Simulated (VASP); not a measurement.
# TaTiTe4 (P-3m1) in VASP: single point with r2SCAN

Aim: the single point of TaTiTe4 with r2SCAN.

Program: VASP 6.6.1. These are calculated values, not measurements. Logs are shortened: lines on timing, memory, paths and dates and some standing lists are left out, and cuts for length are marked.

## (1) The cell of the first run

The structure is trigonal, space group P-3m1 (No. 164). Conventional cell: a = 3.760 Å, b = 3.760 Å, c = 14.119 Å, α = 90.00°, β = 90.00°, γ = 120.00°. Ti (site symmetry -3m) has 6 Te at 2.77 Å within 3.6 Å. Within 3.8 Å of Ta (site symmetry -3m) lie 6 Te at 2.80 Å and 6 Ta at 3.76 Å. Te (site symmetry 3m) has 3 Ta at 2.80 Å and 6 Te at 3.76 Å within 3.8 Å. Within 3.6 Å of Te (site symmetry 3m) lie 3 Ti at 2.77 Å.

## (2) Single point, r2SCAN

The input, POSCAR:

```
TaTiTe4
1.0
    3.7601112266      0.0000000000      0.0000000000
   -1.8800556133      3.2563518433      0.0000000000
    0.0000000000      0.0000000000     14.1185381440
Ti Ta Te
1 1 4
Direct
    0.0000000000      0.0000000000      0.5000000000
    0.0000000000      0.0000000000      0.0000000000
    0.6666666667      0.3333333333      0.8741909576
    0.6666666667      0.3333333333      0.3784525269
    0.3333333333      0.6666666667      0.6215474731
    0.3333333333      0.6666666667      0.1258090424
```

The input, INCAR.step1:

```
PREC     = Accurate       # precision mode
ENCUT    = 520            # plane-wave cutoff, eV
ISMEAR   = 0              # smearing method
SIGMA    = 0.1            # smearing width, eV
LREAL    = F              # projectors in reciprocal space
LASPH    = T              # aspherical terms in the spheres
NELM     = 60             # most SCF steps
NBANDS   = 32             # bands
GGA      = PE             # functional
ALGO     = Normal         # electronic algorithm
EDIFF    = 1E-4           # SCF threshold, eV
LWAVE    = T              # write WAVECAR
LCHARG   = F              # write CHGCAR
```

The input, INCAR.step2:

```
PREC     = Accurate       # precision mode
ENCUT    = 520            # plane-wave cutoff, eV
EDIFF    = 1E-7           # SCF threshold, eV
ISMEAR   = 0              # smearing method
SIGMA    = 0.1            # smearing width, eV
LREAL    = F              # projectors in reciprocal space
LASPH    = T              # aspherical terms in the spheres
NELM     = 60             # most SCF steps
ALGO     = Normal         # electronic algorithm
ISIF     = 2              # what is computed and relaxed
LWAVE    = F              # write WAVECAR
LCHARG   = F              # write CHGCAR
METAGGA  = R2SCAN         # meta-GGA
LMIXTAU  = T            
NBANDS   = 32             # bands
ISTART   = 1
```

The input, KPOINTS:

```
Automatic mesh
0
Gamma
  12 12 2
```

Potentials or basis: VASP PAW PBE potentials, release 64 (Ti_sv, Ta_pv, Te).

Started as:

```
$ cat potpaw_PBE.64/Ti_sv/POTCAR potpaw_PBE.64/Ta_pv/POTCAR potpaw_PBE.64/Te/POTCAR > POTCAR
$ cp INCAR.step1 INCAR
$ mpirun -np 1 vasp_std > vasp.out
$ cp INCAR.step2 INCAR
$ mpirun -np 1 vasp_std > vasp.out
```

OUTCAR:

```text
PREC = Accurate
   ENCUT = 520
   EDIFF = 1E-7
   ISMEAR = 0
   LREAL = F
   LASPH = T
   NELM = 60
   ISIF = 2
   METAGGA = R2SCAN
   ISTART = 1

 ion  position               nearest neighbor table
   1  0.000  0.000  0.500-   4 2.77   5 2.77   4 2.77   5 2.77   4 2.77   5 2.77
   2  0.000  0.000  0.000-   3 2.80   6 2.80   3 2.80   6 2.80   3 2.80   6 2.80
   3  0.667  0.333  0.874-   2 2.80   2 2.80   2 2.80
   4  0.667  0.333  0.378-   1 2.77   1 2.77   1 2.77
   5  0.333  0.667  0.622-   1 2.77   1 2.77   1 2.77
   6  0.333  0.667  0.126-   2 2.80   2 2.80   2 2.80

  LATTYP: Found a hexagonal cell.
 ALAT       =     3.7601112266
 C/A-ratio  =     3.7548192841

  Lattice vectors:

 A1 = (   3.7601112266,   0.0000000000,   0.0000000000)
 A2 = (  -1.8800556133,   3.2563518433,   0.0000000000)
 A3 = (   0.0000000000,   0.0000000000,  14.1185381440)

Analysis of symmetry for initial positions (statically):
=====================================================================
 Subroutine PRICEL returns:
 Original cell was already a primitive cell.

 Routine SETGRP: Setting up the symmetry group for a
 hexagonal supercell.

 Subroutine GETGRP returns: Found 12 space group operations
 (whereof 12 operations were pure point group operations)
 out of a pool of 24 trial point group operations.

The static configuration has the point symmetry D_3d.

Analysis of symmetry for dynamics (positions and initial velocities):
=====================================================================
 Subroutine PRICEL returns:
 Original cell was already a primitive cell.

 Routine SETGRP: Setting up the symmetry group for a
 hexagonal supercell.

 Subroutine GETGRP returns: Found 12 space group operations
 (whereof 12 operations were pure point group operations)
 out of a pool of 24 trial point group operations.

The dynamic configuration has the point symmetry D_3d.

 Subroutine INISYM returns: Found 12 space group operations
 (whereof 12 operations are pure point group operations),
 and found     1 'primitive' translations

----------------------------------------------------------------------------------------

                                     Primitive cell

  volume of cell :     172.8708

  direct lattice vectors                    reciprocal lattice vectors
[... 97 lines left out ...]
   EDIFFG = 0.1E-05   stopping-criterion for IOM
   NSW    =      0    number of steps for IOM
   IBRION =     -1    ionic relax: 0-MD 1-quasi-New 2-CG
   NFREE  =      0    steps in history (QN), initial steepest desc. (CG)
   ISIF   =      2    stress and relaxation
   ISYM   =      2    0-nonsym 1-usesym 2-fastsym
   POTIM  = 0.5000    time-step for ionic-motion
   TEBEG  =    0.0;   TEEND  =   0.0 temperature during run
   PSTRESS=    0.0 pullay stress
   NELECT =      47.0000    total number of electrons
   NUPDOWN=      -1.0000    fix difference up-down
   EMIN   =  10.00;   EMAX   =-10.00  energy-range for DOS
   EFERMI =   0.00;   METHOD = LEGACY
   ISMEAR =     0;   SIGMA  =   0.10  broadening in eV -4-tet -1-fermi 0-gaus
   EFERMI_NEDOS =   21; number of points for ismear=-14 and -15
   IALGO  =     38    algorithm
   IMIX   =      4    mixing-type and parameters
     AMIX     =   0.40;   BMIX     =  1.00
     AMIX_MAG =   1.60;   BMIX_MAG =  1.00
  volume/ion in A,a.u.               =      28.81       194.43
  Fermi-wavevector in a.u.,A,eV,Ry     =   1.060556  2.004160 15.303543  1.124779
  Thomas-Fermi vector in A             =   2.195941
   LORBIT       =      0    0 simple, 1 ext, 2 COOP (PROOUT), +10 PAW based schemes
   METAGGA = R2SCAN    functional components
   LHFCALC =     F    Hartree Fock is set to
   AEXX    =    0.0000 exact exchange contribution
   IVDW    =     0    specifies the selected vdW correction
   LEPSILON=     F    determine dielectric tensor
   LRPA    =     F    only Hartree local field effects (RPA)
 non-spin polarized calculation
 Gauss-broadening in eV      SIGMA  =   0.10
  energy-cutoff  :      520.00
  volume of cell :      172.87
 maximum number of plane-waves:      4692
 NGX is ok and might be reduce to    28
   NGX = 13   NGY = 13   NGZ = 53

 number of electron      46.9999997 magnetization

 Free energy of the ion-electron system (eV)
  ---------------------------------------------------
  ext. energy  EPLUGINS =         0.00000000
  ---------------------------------------------------
  free energy    TOTEN  =      -166.88203275 eV

  energy without entropy =     -166.86726017  energy(sigma->0) =     -166.87464646

 E-fermi :   5.9422     XC(G=0): -10.0850

 val. band max:        5.9133698767   @ k =   0.1667   0.0833   0.0000
 cond. band min:       5.9448668915   @ k =   0.0833  -0.0000   0.0000
 fundamental gap:      0.0314970149
 Fermi energy:         5.9422497722

 k-point     1 :       0.0000    0.0000    0.0000
  band No.  band energies     occupation
      1     -54.1309      2.00000
      2     -30.6725      2.00000
      3     -30.6725      2.00000
      4     -30.5621      2.00000
      5     -29.3419      2.00000
      6     -29.3418      2.00000
[... 829 lines left out ...]
     31       8.8841      0.00000
     32       9.6905      0.00000

 [... further k-points ...]

------------------------ aborting loop because EDIFF is reached ----------------------------------------

  FORCE on cell =-STRESS in cart. coord.  units (eV):
  Direction    XX          YY          ZZ          XY          YZ          ZX
  --------------------------------------------------------------------------------------
  -------------------------------------------------------------------------------------
  Total        0.1020950      0.1020950      0.1147907      0.0000000      0.0000000     -0.0000000
  in kB        0.9462226      0.9462226      1.0638868      0.0000000      0.0000000     -0.0000000
  external PRESSURE =       0.9854440 kB  Pullay stress =       0.0000000 kB

 VOLUME and BASIS-vectors are now :
 -----------------------------------------------------------------------------
  energy-cutoff  :      520.00
  volume of cell :      172.87
      direct lattice vectors                 reciprocal lattice vectors
     3.760111227  0.000000000  0.000000000     0.265949580  0.153546061  0.000000000
    -1.880055613  3.256351843  0.000000000     0.000000000  0.307092123  0.000000000
     0.000000000  0.000000000 14.118538144     0.000000000  0.000000000  0.070828863

 POSITION                                       TOTAL-FORCE (eV/Angst)
 -----------------------------------------------------------------------------------
      0.00000      0.00000      7.05927        -0.000000      0.000000      0.000000
      0.00000      0.00000      0.00000        -0.000000      0.000000      0.000000
      1.88006      1.08545     12.34230         0.000000     -0.000000     -0.022063
      1.88006      1.08545      5.34320         0.000000      0.000000     -0.023632
     -0.00000      2.17090      8.77534        -0.000000     -0.000000      0.023632
     -0.00000      2.17090      1.77624        -0.000000      0.000000      0.022063
 -----------------------------------------------------------------------------------
    total drift:                                0.000000     -0.000000      0.000000

  FREE ENERGIE OF THE ION-ELECTRON SYSTEM (eV)
  ---------------------------------------------------
  free  energy   TOTEN  =      -166.8820327473 eV

  energy  without entropy=     -166.8672601674  energy(sigma->0) =     -166.87464646
```

OUTCAR.step1:

```text
PREC = Accurate
   ENCUT = 520
   ISMEAR = 0
   LREAL = F
[... 1078 lines left out ...]
      1.88006      1.08545     12.34230        -0.000000      0.000000     -0.260794
      1.88006      1.08545      5.34320        -0.000000      0.000000     -0.172730
     -0.00000      2.17090      8.77534         0.000000      0.000000      0.172730
     -0.00000      2.17090      1.77624         0.000000     -0.000000      0.260794
 -----------------------------------------------------------------------------------
    total drift:                                0.000000     -0.000000      0.000000

  FREE ENERGIE OF THE ION-ELECTRON SYSTEM (eV)
  ---------------------------------------------------
  free  energy   TOTEN  =       -35.2709070081 eV

  energy  without entropy=      -35.2566496072  energy(sigma->0) =      -35.26377831
```

Run time: 19 min. Hardware: 1 thread of Oxide Virtual Turin-like, shared host; peak memory 0.42 GiB.

Results:

| Item | Value |
| --- | --- |
| Free energy | -166.8820 eV |
| Pressure | 0.1 GPa |
| Largest force | 0.024 eV/Å |
| Band gap on the k mesh | zero (an odd number of electrons rules out a gap without spin polarisation) |

Forces in eV/Å, atoms in the order of the input:
```
Ti   0.000  0.000  0.000
Ta   0.000  0.000  0.000
Te   0.000  0.000 -0.022
Te   0.000  0.000 -0.024
Te   0.000  0.000  0.024
Te   0.000  0.000  0.022
```

Caveat: the PAW data sets were made with another functional, which shifts forces and pressure a little; spin-orbit coupling is left out, which moves the levels of the heavy elements.

The gap in the log of VASP goes by the Fermi energy; the results here count the filled bands.